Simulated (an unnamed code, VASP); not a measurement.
# Cross-check of BeTe between VASP and the unnamed code

Wanted: the spread between two codes on one cell, functional and k mesh. The cell is taken from a series of VASP runs on this material, whose earlier steps may have relaxed, scaled or displaced it; both programs get it as it stands.

Program: the unnamed code. Level of theory: plane waves, with VASP 6.6.1 beside it; relaxation of cell and atoms at r2SCAN with rVV10 and relaxation of cell and atoms at HSE06. Results are calculated unless marked as measured.

### Step 1. The starting structure

It takes space group F-43m (No. 216, cubic). The conventional cell has a = 5.648 Å, b = 5.648 Å, c = 5.648 Å, α = 90.00°, β = 90.00°, γ = 90.00°. Te has 4 Be at 2.45 Å nearest. Be has 4 Te at 2.45 Å nearest. Farther neighbours and most contacts between anions are not listed.

### Step 2. The unnamed code: relaxation of cell and atoms, r2SCAN with rVV10

The unnamed code runs on its default PAW (the set named soft_2) files.

The relaxed volume is the usual yardstick between codes: its relative difference is about their pressure difference at one cell divided by the bulk modulus.

input.yaml

```yaml
crystal:
  lattice:
    - [0.0, 2.8239987559, 2.8239987559]
    - [2.8239987559, 0.0, 2.8239987559]
    - [2.8239987559, 2.8239987559, 0.0]
  atoms:
    - { symbol: Te, position: [0.25, 0.25, 0.25] }
    - { symbol: Be, position: [0.0, 0.0, 0.0] }
hamiltonian:
  xc: r2scan
  pseudopotentials: { kind: paw }
  dispersion: rvv10
kpoints:
  mp_grid: { grid: [6, 6, 6] }
scf:
  occupations: { method: gaussian, width: 0.03 }
relax:
  f_tol: 0.01
  max_steps: 60
  cell: { stress_tol: 0.05 }
output:
  forces: true
  stress: true
```

Started as:

```sh
$ dft run input.yaml --threads 4 --pin off --max-ram 9216MiB --backend cpu --events-out ev --progress --plain --runs-dir out
```

Numbers of over 12 decimals in the logs are rounded to 6 here.

The log of the run:

```text
Engine: dft, x86_64-unknown-linux-gnu
Pseudopotentials: kind: paw
Pseudopotential: Te, paw, valence charge 16, recommended cutoff 500 eV (meta_gga), Te.paw
Pseudopotential: Be, paw, valence charge 2, recommended cutoff 500 eV (meta_gga), Be.paw
Functional definition: r2SCAN+rVV10
  parameter k0 = 0.174
  parameter k1 = 0.065
  parameter a1 = 4.9479
  exchange = r2scan_x(k0 = k0, k1 = k1, a1 = a1)
  correlation = r2scan_c + rvv10(11.95, 0.0093)
Crystal: 2 atoms, lattice volume = 45.043 Å³
Basis set: ecut = 500 eV, 1139 PW (Γ), exchange–correlation on 144×144×144 points (64 copies of the dense FFT grid, shifted against one another)
Bands: 13, of which v1, the nominal top of the filled ones, is band 9 counted from 1 (8 counted from 0)
Symmetry: 24 space group operations
Space group: F-43m (ITA 216), of the structure as read, at distance tolerance 3.6e-5 Å
k-points: 16 of 216 (time reversal used)
Non-local potential: Te, projectors of the file, l = 0: 2, l = 1: 2, l = 2: 2, l = 3: 2
Non-local potential: Be, projectors of the file, l = 0: 2, l = 1: 2, l = 2: 1
PAW form: soft (Blöchl's): semilocal exchange-correlation on the pseudo side does not see the compensation charge
rVV10 density: all electrons in the spheres
PAW frozen core: Te, regenerated for the run's functional (the file was generated under x = pbe(κ = 0.804, μ = 0.219515), c = pbe(β = 0.066725))
PAW frozen core: Be, regenerated for the run's functional (the file was generated under x = pbe(κ = 0.804, μ = 0.219515), c = pbe(β = 0.066725))
PAW one-centre angular grid: Te, 590 points (default); XC on 160 Gauss nodes
PAW one-centre angular grid: Be, 302 points (default); XC on 255 of its mesh's 2635 points in the sphere
Initial density: superposition of atomic densities (neutral atoms: chi_scale 0, normalization atom), corrected by the library's trained network
Initial wavefunctions: pseudopotential atomic-orbital guess
Functional: x = r2scan, c = r2scan + rvv10(b = 11.95, C = 0.0093); τ floored in thin density (d = 2e-4 eV/Å³)
SCF iter   1: F=—  HF=-7086.942227 eV  |F-HF|=—  |Δ(HF+E_count)|=         —  Δρ=3.72e-3  dr2=9.95e-3  dr2_τ=1.65e-2  ethr=1.77e-3  ⟨swp⟩=6.4  Hψ=1328  notcnv=0
preconditioner: auto → none  [insulator: Δε(μ)=2.250 eV  Ē_g=10.938 eV  σ=0.030 eV  W_gap=1.00  n_scr=14 (ndim 8)  ℏωp=15.6 eV  f_vac=0.010  D(μ)=0.00/eV (n_scr^D=0)  ε∞_Penn≈3.0]
SCF iter   2: F=—  HF=-7086.974288 eV  |F-HF|=—  |Δ(HF+E_count)|=   3.21e-2  Δρ=1.73e-3  dr2=1.13e-3  dr2_τ=3.36e-5  ethr=5.53e-5  ⟨swp⟩=2.9  Hψ=496  notcnv=0
SCF iter   3: F=—  HF=-7086.974757 eV  |F-HF|=—  |Δ(HF+E_count)|=   4.70e-4  Δρ=5.30e-4  dr2=7.69e-5  dr2_τ=2.63e-6  ethr=6.26e-6  ⟨swp⟩=2.5  Hψ=408  notcnv=0
SCF iter   4: F=—  HF=-7086.974791 eV  |F-HF|=—  |Δ(HF+E_count)|=   3.33e-5  Δρ=1.43e-4  dr2=5.25e-6  dr2_τ=1.23e-7  ethr=4.27e-7  ⟨swp⟩=2.0  Hψ=272  notcnv=0
SCF iter   5: F=—  HF=-7086.974793 eV  |F-HF|=—  |Δ(HF+E_count)|=   2.70e-6  Δρ=2.53e-5  dr2=1.60e-7  dr2_τ=3.21e-9  ethr=2.92e-8  ⟨swp⟩=2.1  Hψ=256  notcnv=0
SCF iter   6: F=-7086.974794 eV  HF=-7086.974794 eV  |F-HF|=9.12e-9  |Δ(HF+E_count)|=   3.02e-7  Δρ=4.04e-6  dr2=5.65e-9  dr2_τ=8.11e-11  ethr=5.56e-10  ⟨swp⟩=4.9  Hψ=666  notcnv=0
SCF 1 converged in 6 iterations: F = -7086.974794 eV  dr2 = 5.65e-9
  greatest PAW one-centre occupation: 0.997 electrons in one spin orbital (limit 2), on the Te atom at site 0 (counted from 0), in its partial waves of l = 2
relax step   1: F+E_penalty+E_count = -7086.97479377 eV  Δ(F+E_penalty+E_count) = +0.000e0 eV  max|allowed force component| = 1.295e-16 eV/Å  Δτ_max = 0.0000 Å  P = -0.318 GPa  Ω = 45.043 Å³  (6 SCF iters, dr2 threshold 1.00e-7 eV, accepted)
[...]
relax step   2: F+E_penalty+E_count = -7086.97500906 eV  Δ(F+E_penalty+E_count) = -2.153e-4 eV  max|allowed force component| = 7.401e-17 eV/Å  Δτ_max = 0.0000 Å  P = +0.148 GPa  Ω = 44.699 Å³  energy of the carried Pulay correction = +2.906e-5 eV  (4 SCF iters, dr2 threshold 2.00e-7 eV, accepted)
[...]
relax step   3: F+E_penalty+E_count = -7086.97504920 eV  Δ(F+E_penalty+E_count) = -4.014e-5 eV  max|allowed force component| = 5.262e-17 eV/Å  Δτ_max = 0.0000 Å  P = -0.002 GPa  Ω = 44.807 Å³  energy of the carried Pulay correction = +1.986e-5 eV  (3 SCF iters, dr2 threshold 5.47e-8 eV, accepted)
[...]
relax step   4: F+E_penalty+E_count = -7086.97503276 eV  Δ(F+E_penalty+E_count) = +1.645e-5 eV  max|allowed force component| = 5.956e-17 eV/Å  Δτ_max = 0.0000 Å  P = -0.002 GPa  Ω = 44.807 Å³  stress off target by 1.88e-3 GPa  SCF on the basis re-selected at this cell (its energy is not comparable with the rows above)  (4 SCF iters)
basis re-selected at this cell: Δ(F+E_penalty+E_count) = +1.645e-5 eV, ΔP = -0.000 GPa vs the last step (what re-selecting the basis moved, of the pressure what is left beyond the Pulay correction that the steps carried, after the strain that the cell walked since its last selection, with what the two solves' SCF thresholds leave and, on support functions, any second-order correction that the steps lacked; it is no m [...]
SCF converged after 4 iterations
Free energy (F): -7086.975033 eV
Harris-Foulkes:  -7086.975033 eV  (|F-HF|=1.82e-11)
Internal energy: -7086.975033 eV  (E = F + TS)
E sigma→0 (E₀):  -7086.975033 eV
Fermi energy:    8.344073 eV
--- Per-component energies (eV) ---
  E_band       = -281.047940
  E_kinetic    = 199.380850
  E_local      = -1371.848104  (includes V_loc(G=0)·N_el)
  E_nonlocal   = -305.540353
  E_hartree    = 858.178271
  E_xc         = -131.431447
  E_vxc        = -132.655630  (∫ρ·V_xc dr)
  E_paw        = -4748.201055  (= ΣΔE_a)
  E_vpaw       = -394.296855  (= ΣTr[D̂ρ^β])
  E_aug_tail   = 0.000017  (compensation charges beyond the density's cutoff)
  E_vtau       = 7.555529  (kinetic-family band-sum trace: ∫τ·v_τ [+ j·A + Jᵃ·Aᵃ] dr)
  E_ewald      = -1587.786042
  E_core_change = 0.272828  (= ΣΔE_core)
  E_smearing   = -0.000000  (= −TS)
  E_closure    = 0.000000  (closes the sum)
  Σ components = -7086.975033   (vs F -7086.975033, Δ=0.00e0)
--- Forces (eV/Å), atoms counted from 1 ---
  atom   1  Te     0.00000000    -0.00000000    -0.00000000
  atom   2  Be     0.00000000    -0.00000000    -0.00000000
  max |Σ_I F_I| component: 1.40e-16 eV/Å
--- Stress (GPa, compression-positive) ---
       -0.001883      -0.000000      -0.000000
       -0.000000      -0.001883      -0.000000
       -0.000000      -0.000000      -0.001883
  P = ⅓ Tr σ = -0.0019 GPa (-0.019 kbar)
--- Relaxed structure (3 steps of the walk, 3 accepted, 1 SCFs on fresh bases) ---
  F+E_penalty+E_count = -7086.97503276 eV   max|allowed force component| = 5.956e-17 eV/Å   (the final SCF, on the basis selected at the relaxed cell)
  cell:  # Å, volume = 44.8074 Å³
    - [0, 2.819074, 2.819074]
    - [2.819074, 0, 2.819074]
    - [2.819074, 2.819074, 0]
  atoms:
    - { symbol: Te, position: [0.25, 0.25, 0.25] }
    - { symbol: Be, position: [0, 0, 0] }
```

Wall time 8.1 s (4 threads of Intel Xeon Platinum 8375C at 2.90GHz (Ice Lake), shared host); peak memory 0.61 GiB; 27 s of CPU time.

### Step 3. VASP: relaxation of cell and atoms, r2SCAN with rVV10

The same cell, functional, mesh and smearing now go to VASP, with its own data sets and cutoff.

Lines of VASP's logs that name or quote its potential files are left out.

INCAR

```
SYSTEM = BeTe
PREC = Accurate
ENCUT = 450
EDIFF = 1E-06
NELM = 100
ISMEAR = 0
SIGMA = 0.03
LREAL = .FALSE.
ALGO = Normal
METAGGA = R2SCAN
LUSE_VDW = .TRUE.
IVDW_NL = 2
BPARAM = 11.95
CPARAM = 0.0093
LASPH = .TRUE.
NBANDS = 10
LORBIT = 11
LWAVE = .FALSE.
LCHARG = .FALSE.
KPAR = 2
IBRION = 2
NSW = 50
ISIF = 3
EDIFFG = -0.004
```

POSCAR

```
BeTe
1.0
    0.0000000000      2.8239987559      2.8239987559
    2.8239987559      0.0000000000      2.8239987559
    2.8239987559      2.8239987559      0.0000000000
Te Be
1 1
Direct
    0.2500000000      0.2500000000      0.2500000000
    0.0000000000      0.0000000000      0.0000000000
```

KPOINTS

```
Automatic mesh
0
Gamma
6 6 6
0 0 0
```

PAW data sets: Te and Be (PBE family, release 64).

Started as:

```sh
$ mpirun -np 2 vasp_std
```

The log of the run:

```text
[banner, memory and clock lines left out]
running    2 mpi-ranks, on    1 nodes
 distrk:  each k-point on    1 cores,    2 groups
 distr:  one band on    1 cores,    1 groups

 POSCAR found type information on POSCAR TeBe
 POSCAR found :  2 types and       2 ions
|                                                                             |
|               ----> ADVICE to this user running VASP <----                  |
|                                                                             |
|     You have switched on vdW-DFT.                                           |
|     This routine was written and supplied by Jiri Klimes. We recommend      |
|     that you carefully read and cite the following publications:            |
|       J. Klimes, D.R. Bowler, A. Michelides                                 |
|          J. Phys.: Cond Matt. 22 022201 (2010)                              |
|       J. Klimes, D.R. Bowler, A. Michelides                                 |
|          Phys. Rev. B. 83, 195131 (2011)                                    |
|     and references therein.                                                 |
|                                                                             |

|                                                                             |
|               ----> ADVICE to this user running VASP <----                  |
|                                                                             |
|     You enforced a specific xc type in the INCAR file but a different       |
|     [... a line on the potential file left out ...]
|     I HOPE YOU KNOW WHAT YOU ARE DOING!                                     |
|                                                                             |

 LDA part: xc-table for (None), standard interpolation
 POSCAR, INCAR and KPOINTS ok, starting setup
 FFT: planning ... GRIDC
 FFT: planning ... GRID_SOFT
 FFT: planning ... GRID
 WAVECAR not read
 entering main loop
       N       E                     dE             d eps       ncg     rms          rms(c)
Total rVV10 correction in eV:      0.1575884    11.4277893
Total rVV10 correction in eV:      0.1575884    11.4277893
DAV:   1    -0.619021180753E+01   -0.61902E+01   -0.33003E+03   320   0.594E+02
DAV:   2    -0.307251425766E+02   -0.24535E+02   -0.23778E+02   442   0.903E+01
DAV:   3    -0.315982029849E+02   -0.87306E+00   -0.87232E+00   394   0.190E+01
DAV:   4    -0.316064082364E+02   -0.82053E-02   -0.82047E-02   404   0.217E+00
DAV:   5    -0.316065447364E+02   -0.13650E-03   -0.13650E-03   410   0.238E-01    0.461E+00
Total rVV10 correction in eV:      0.1631807    11.4277893
Total rVV10 correction in eV:      0.1631807    11.4277893
DAV:   6    -0.304996611206E+02    0.11069E+01   -0.17559E-01   334   0.287E+00    0.330E+00
Total rVV10 correction in eV:      0.1781859    11.4277893
Total rVV10 correction in eV:      0.1781859    11.4277893
DAV:   7    -0.305000803660E+02   -0.41925E-03   -0.14741E-01   378   0.222E+00    0.381E-01
Total rVV10 correction in eV:      0.1771562    11.4277893
Total rVV10 correction in eV:      0.1771562    11.4277893
DAV:   8    -0.304983788012E+02    0.17016E-02   -0.79859E-03   372   0.455E-01    0.394E-01
Total rVV10 correction in eV:      0.1785257    11.4277893
Total rVV10 correction in eV:      0.1785257    11.4277893
DAV:   9    -0.304989100109E+02   -0.53121E-03   -0.87298E-04   356   0.217E-01    0.159E-01
Total rVV10 correction in eV:      0.1790299    11.4277893
Total rVV10 correction in eV:      0.1790299    11.4277893
DAV:  10    -0.304989676038E+02   -0.57593E-04   -0.13297E-04   410   0.723E-02    0.354E-02
Total rVV10 correction in eV:      0.1791901    11.4277893
Total rVV10 correction in eV:      0.1791901    11.4277893
DAV:  11    -0.304989711711E+02   -0.35673E-05   -0.12204E-05   378   0.292E-02    0.207E-02
Total rVV10 correction in eV:      0.1791709    11.4277893
Total rVV10 correction in eV:      0.1791709    11.4277893
DAV:  12    -0.304989718993E+02   -0.72822E-06   -0.38883E-07   302   0.478E-03
Total rVV10 correction in eV:      0.1791761    11.4277893
Total rVV10 correction in eV:      0.1791761    11.4277893
Total rVV10 correction in eV:      0.1791760    11.4277893
Total rVV10 correction in eV:      0.1791760    11.4277893
   1 F= -.30498972E+02 E0= -.30498972E+02  d E =-.304990E+02
 curvature:   0.00 expect dE= 0.000E+00 dE for cont linesearch  0.000E+00
 trial: gam= 0.00000 g(F)=  0.153E-47 g(S)=  0.533E-06 ort = 0.000E+00 (trialstep = 0.100E+01)
 search vector abs. value=  0.533E-06
 reached required accuracy - stopping structural energy minimisation
```

From OUTCAR (step 3):

```text
ion  position               nearest neighbor table
   1  0.250  0.250  0.250-   2 2.45   2 2.45   2 2.45   2 2.45
   2  0.000  0.000  0.000-   1 2.45   1 2.45   1 2.45   1 2.45

  LATTYP: Found a face centered cubic cell.
 ALAT       =     5.6479975118

 Subroutine GETGRP returns: Found 24 space group operations
 (whereof 24 operations were pure point group operations)

The static configuration has the point symmetry T_d .

 Found     16 irreducible k-points:

   k-points           NKPTS =     16   k-points in BZ     NKDIM =     16   number of bands    NBANDS=     10

   dimension x,y,z NGX =    28 NGY =   28 NGZ =   28
   dimension x,y,z NGXF=    56 NGYF=   56 NGZF=   56

   ENCUT  =  450.0 eV  33.07 Ry    5.75 a.u.   6.91  6.91  6.91*2*pi/ulx,y,z

   NELECT =       8.0000    total number of electrons

 k-points in reciprocal lattice and weights: Automatic mesh
   0.00000000  0.00000000  0.00000000       0.005
   0.16666667  0.00000000  0.00000000       0.037
   0.33333333  0.00000000  0.00000000       0.037
   0.50000000  0.00000000  0.00000000       0.019
   0.16666667  0.16666667  0.00000000       0.028
   0.33333333  0.16666667  0.00000000       0.111
   0.50000000  0.16666667  0.00000000       0.111
  -0.33333333  0.16666667  0.00000000       0.111
  -0.16666667  0.16666667  0.00000000       0.056
[...]
-0.33333333  0.33333333  0.16666667       0.111
  -0.33333333  0.50000000  0.16666667       0.056

 average (electrostatic) potential at core
       1 -93.7573       2 -35.6772

 E-fermi :   5.0370

 k-point     1 :       0.0000    0.0000    0.0000
  band No.  band energies     occupation
      1      -7.8932      2.00000
      2       4.8441      2.00000
      3       4.8441      2.00000
      4       4.8441      2.00000
      5       8.8530      0.00000
      6       8.8530      0.00000
      7       8.8530      0.00000
      8       9.2494      0.00000
      9      13.7899      0.00000
    ...

 k-point     2 :       0.1667    0.0000    0.0000
  band No.  band energies     occupation
      1      -7.6197      2.00000
      2       2.8214      2.00000
      3       4.4613      2.00000
      4       4.4613      2.00000
      5       8.7622      0.00000
      6       9.4128      0.00000
      7       9.4128      0.00000
      8      11.1809      0.00000
      9      14.4217      0.00000
    ...

 k-point     3 :       0.3333    0.0000    0.0000
  band No.  band energies     occupation
      1      -6.9338      2.00000
      2       0.2561      2.00000
      3       3.9049      2.00000
      4       3.9049      2.00000
      5       8.4617      0.00000
      6       9.8785      0.00000
      7       9.8785      0.00000
      8      13.2288      0.00000
      9      14.8592      0.00000
    ...

  Total        0.0027133      0.0027133      0.0027133     -0.0000000      0.0000000      0.0000000
  in kB        0.0965115      0.0965115      0.0965115     -0.0000000      0.0000000      0.0000000
  external PRESSURE =       0.0965115 kB  Pullay stress =       0.0000000 kB

  energy-cutoff  :      450.00
  volume of cell :       45.04
      direct lattice vectors                 reciprocal lattice vectors
     0.000000000  2.823998756  2.823998756    -0.177053902  0.177053902  0.177053902
     2.823998756  0.000000000  2.823998756     0.177053902 -0.177053902  0.177053902
     2.823998756  2.823998756  0.000000000     0.177053902  0.177053902 -0.177053902

 POSITION                                       TOTAL-FORCE (eV/Angst)
 -----------------------------------------------------------------------------------
      1.41200      1.41200      1.41200        -0.000000      0.000000     -0.000000
      0.00000      0.00000      0.00000         0.000000     -0.000000      0.000000
 -----------------------------------------------------------------------------------
    total drift:                                0.000000      0.000000      0.000000

  FREE ENERGIE OF THE ION-ELECTRON SYSTEM (eV)
  ---------------------------------------------------
  free  energy   TOTEN  =       -30.4989718993 eV

  energy  without entropy=      -30.4989718993  energy(sigma->0) =      -30.49897190

 reached required accuracy - stopping structural energy minimisation

 total charge
# of ion       s       p       d       tot
------------------------------------------
    1        1.335   2.188   0.033   3.556
    2        0.364   0.547   0.000   0.911
--------------------------------------------------
tot          1.699   2.734   0.033   4.466

[... 3 further parts left out ...]
```

### Step 4. Side by side

Known differences besides the potentials themselves: VASP keeps PBE cores, the unnamed code makes them for the functional; both relaxations stop at a tolerance, which leaves soft axes loose, and VASP keeps its plane-wave basis; the data sets hold 18 valence electrons in the unnamed code (default PAW (the set named soft_2) files) and 8 in VASP; the cutoff is 500 eV in the unnamed code and 450 eV in VASP; the unnamed code adds a Pulay correction to the stress that steers its cell, VASP none. Total energies have different zeros and are not compared.

Compared:

```
                                         quantity  unnamed  VASP  difference
                                      volume (Å³)   44.81  45.04     -0.52 %
edge a after relaxation, in the typed setting (Å)   3.987  3.994     -0.17 %
```

The walks stopped with 0.00 GPa left in the unnamed code and 0.01 GPa in VASP; each walk ends within a tolerance, so the volume difference is uncertain by about these residues over the bulk modulus, most in soft cells.

[end of part 1 of 2]

[Lines on the potential files, build, host, timing and source positions are cut from VASP's logs without a mark.]

[Logs are printed without paths, hosts, clocks, repeated set-up lines and the standing remarks that a program may print on its own settings, such as how far it seeks lower states.]

[Hosts, paths, dates, database ids (printed as entryN), source tags and the programs' standing remarks are cut or masked in the printed files.]
